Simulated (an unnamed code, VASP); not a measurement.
# C125N2 in two plane-wave programs, part 2 of 2

Wanted: the spread between two codes on one cell, functional and k mesh. Of the first pair: The structure shown is the start of the unnamed-code relaxation below; VASP solves that cell, so the two are compared at the walk's first step.

VASP 6.6.1 and the unnamed code.

So far. Step 3 (VASP: single point, r2SCAN, start cell, pair 1): The run ends at a pressure of 3.50 GPa, with forces up to 3.7 eV/Å.

## (6) VASP: single point, r2SCAN, relaxed atoms in a fixed cell, pair 2

Level of this step: r2SCAN, spin-polarised from a ferromagnetic start; plane waves and PAW (C, N) (VASP).

The same cell, functional, mesh and smearing now go to VASP, with its own data sets.

INCAR

```
SYSTEM = C125N2
PREC = Accurate
ENCUT = 580
EDIFF = 1E-06
NELM = 200
ISMEAR = -1
SIGMA = 0.01
LREAL = Auto
ALGO = Normal
METAGGA = R2SCAN
LASPH = .TRUE.
NELECT = 511
NBANDS = 352
ISPIN = 2
MAGMOM = 0 -0 0 -0 0 -0 0 -0 0 -0 0 0 0 0 0 -0 0 -0 0 -0 0 -0 0 -0 0 -0 0.02 -0 0 -0 0 -0 0 -0 0 0 0 0 0 -0 0 -0 -0 0 -0 0 -0.01 0.2 -0.01 0 -0 0 -0 0.01 -0 0.01 0 0 -0 0 0 0 -0 0 -0 0 -0 0 -0 0 -0.01 0.2 -0.01 0 -0 0 -0 0.01 -0 0.01 -0 0 0 0 -0 0 -0 0 -0 0 -0 0 -0 0 -0 0.02 -0 0 -0 0 -0 0.01 -0 0.01 0 0 -0 0 0 0 -0 0 -0 0 -0 0 -0 0 -0 -0 0.01 -0 -0 0 -0 -0 -0
LORBIT = 11
LWAVE = .FALSE.
LCHARG = .FALSE.
ISIF = 2
ISYM = 0
NUPDOWN = 1
GGA_COMPAT = .FALSE.
LMIXTAU = .TRUE.
NCORE = 4
```

POSCAR

```
C125N2
1.0
    0.0000000000      7.1205398200      7.1205398200
    7.1205398200      0.0000000000      7.1205398200
    7.1205398200      7.1205398200      0.0000000000
C N
125 2
Direct
    0.1243469740      0.1244482752      0.1258186504
    0.1870640797      0.1871653809      0.1881056750
[... 1 atom line left out ...]
    0.1868421934      0.1869434945      0.4378588010
[... 1 atom line left out ...]
    0.1872758235      0.1873771246      0.6878740947
[... 1 atom line left out ...]
    0.1868030545      0.1869043557      0.9388390200
[... 2 atom lines left out ...]
    0.1236686014      0.3745641724      0.3755134382
    0.1913130840      0.4342380044      0.4349686189
    0.1286208825      0.3735381631      0.6240050725
    0.1910248338      0.4342284420      0.6900151078
    0.1235564278      0.3745502336      0.8765504583
[... 2 atom lines left out ...]
    0.1879822760      0.6868979802      0.1881275908
    0.1281235131      0.6229413864      0.3747707138
    0.1928963252      0.6840789072      0.4366684291
    0.1281481168      0.6228325524      0.6243191689
    0.1879509720      0.6868267833      0.6874176468
[... 4 atom lines left out ...]
    0.1246172587      0.8743536817      0.3755858077
[... 7 atom lines left out ...]
    0.3744628713      0.1237699026      0.3755134382
    0.4341367032      0.1914143851      0.4349686189
    0.3734368619      0.1287221837      0.6240050725
    0.4341271408      0.1911261350      0.6900151078
    0.3744489324      0.1236577290      0.8765504583
[... 1 atom line left out ...]
    0.3746568254      0.3747581265      0.1244172704
    0.4346222376      0.4347235388      0.1914793677
    0.4346308586      0.4347321598      0.6897276779
    0.3746748819      0.3747761831      0.8765491782
[... 1 atom line left out ...]
    0.3745730716      0.6235789396      0.1277346906
    0.4373677248      0.6871090010      0.1896332597
    0.3748057267      0.6353661665      0.3698936549
    0.4372942620      0.6869528005      0.4362255100
    0.3745020658      0.6234702802      0.6242193805
[... 8 atom lines left out ...]
    0.4372647025      0.9387396593      0.6871487120
[... 3 atom lines left out ...]
    0.6867966790      0.1880835772      0.1881275908
    0.6228400852      0.1282248142      0.3747707138
    0.6839776060      0.1929976263      0.4366684291
    0.6227312511      0.1282494179      0.6243191689
    0.6867254822      0.1880522732      0.6874176468
[... 2 atom lines left out ...]
    0.6234776384      0.3746743728      0.1277346906
    0.6870076998      0.4374690260      0.1896332597
    0.6352648653      0.3749070278      0.3698936549
    0.6868514993      0.4373955631      0.4362255100
    0.6233689790      0.3746033670      0.6242193805
[... 3 atom lines left out ...]
    0.6248082671      0.6249095684      0.1251803484
[... 1 atom line left out ...]
    0.6247562008      0.6248575020      0.3750906598
[... 15 atom lines left out ...]
    0.8742523805      0.1247185599      0.3755858077
[... 10 atom lines left out ...]
    0.9386383581      0.4373660037      0.6871487120
[... 18 atom lines left out ...]
    0.3691630653      0.3692643665      0.3699369210
    0.3689152595      0.3690165606      0.6425097951
```

KPOINTS

```
Points of the shifted mesh
1
Reciprocal
 0.2500000000  0.2500000000  0.2500000000 1
```

PAW data sets: C and N (PBE family, release 64).

Command:

```console
> mpirun -np 16 vasp_std
```

The program printed:

```text
[banner, memory and clock lines left out]
running   16 mpi-ranks, on    1 nodes
[...]
[... a notice as in an earlier step ...]

 LDA part: xc-table for (None), standard interpolation
 POSCAR, INCAR and KPOINTS ok, starting setup
[...]
entering main loop
       N       E                     dE             d eps       ncg     rms          rms(c)
DAV:   1     0.166325710241E+04    0.16633E+04   -0.29870E+05  1408   0.161E+03
DAV:   2    -0.121259660152E+04   -0.28759E+04   -0.27135E+04  1696   0.307E+02
DAV:   3    -0.137253898145E+04   -0.15994E+03   -0.15804E+03  1776   0.679E+01
DAV:   4    -0.137567042496E+04   -0.31314E+01   -0.31153E+01  1752   0.940E+00
DAV:   5    -0.137575577727E+04   -0.85352E-01   -0.85144E-01  1752   0.144E+00BRMIX: very serious problems
 the old and the new charge density differ
 old charge density:   510.00000 new  511.00000
    0.417E+01
DAV:   6    -0.129194002743E+04    0.83816E+02   -0.31955E+01  1608   0.102E+01    0.302E+01
DAV:   7    -0.118375223092E+04    0.10819E+03   -0.10067E+01  1680   0.734E+00    0.790E+00
DAV:   8    -0.122308861687E+04   -0.39336E+02   -0.27913E+01  1560   0.957E+00    0.653E+00
DAV:   9    -0.121922395790E+04    0.38647E+01   -0.14024E+00  1648   0.260E+00    0.576E+00
[...]
DAV:  18    -0.122587676115E+04   -0.22725E-03   -0.72415E-05  1584   0.224E-02    0.118E-02
DAV:  19    -0.122587677947E+04   -0.18320E-04   -0.82541E-06  1672   0.631E-03    0.264E-03
DAV:  20    -0.122587677865E+04    0.82363E-06   -0.33380E-07   968   0.151E-03
   1 F= -.12258768E+04 E0= -.12258768E+04  d E =-.771264E-14  mag=     1.0000
```

OUTCAR, selected parts (step 6):

```text
 magnetization (x)
# of ion       s       p       d       tot
------------------------------------------
    1        0.000   0.002   0.000   0.002
    2       -0.000  -0.000   0.000  -0.000
    3        0.000   0.002   0.000   0.002
    4       -0.000  -0.000   0.000  -0.000
    5        0.000   0.000   0.000   0.000
    6       -0.000  -0.000   0.000  -0.000
[...]
125       -0.000  -0.000   0.000  -0.000
  126       -0.001   0.000   0.000  -0.001
  127       -0.001   0.001   0.000  -0.000
--------------------------------------------------
tot          0.083   0.575   0.000   0.658
```

The run ends at a pressure of 3.81 GPa, with forces up to 0.040 eV/Å.

## (7) Differences

What differs besides the data sets and the points named for the pairs above, as far as they apply: site moments are counted in spheres of each program's own size. Total energies have different zeros and are not compared.

Both answers:

```
                             quantity  unnamed  VASP  difference
total moment, fixed by the input (μB)    1.00  1.00        0.00
                   moment on C48 (μB)    0.20  0.27       -0.07
                   moment on C72 (μB)    0.20  0.27       -0.07
```

The largest component of a force difference here is 37 meV/Å. The cell carries a charge of -1 e against a uniform background, so its pressure also hangs on how the neutralising background is counted, and in a defect's cell a gap may be the spacing between its levels.

## (8) Outcome

| Item | Value |
| --- | --- |
| r.m.s. force difference (single point, r2SCAN, start cell, pair 1) | 0.91 % of the r.m.s. force |
| difference in moment on C48 (single point, r2SCAN, relaxed atoms in a fixed cell, pair 2) | -0.068 μB |
| r.m.s. force difference (single point, r2SCAN, relaxed atoms in a fixed cell, pair 2) | 6.5 meV/Å |

In words: The r.m.s. force difference is 6.5 meV/Å (single point, r2SCAN, relaxed atoms in a fixed cell, pair 2), within the 12 meV/Å picked in this series as the mark of a large difference. How closely two codes agree says nothing of how well the functional describes the real material.

[Lines on the potential files, build, host, timing and source positions are cut from VASP's logs without a mark.]

[Logs are printed without paths, hosts, clocks, repeated set-up lines and the standing remarks that a program may print on its own settings, such as how far it seeks lower states.]

[Hosts, paths, dates, database ids (printed as entryN), source tags and the programs' standing remarks are cut or masked in the printed files.]

[VASP runs that did not converge can be left out without a line of their own.]
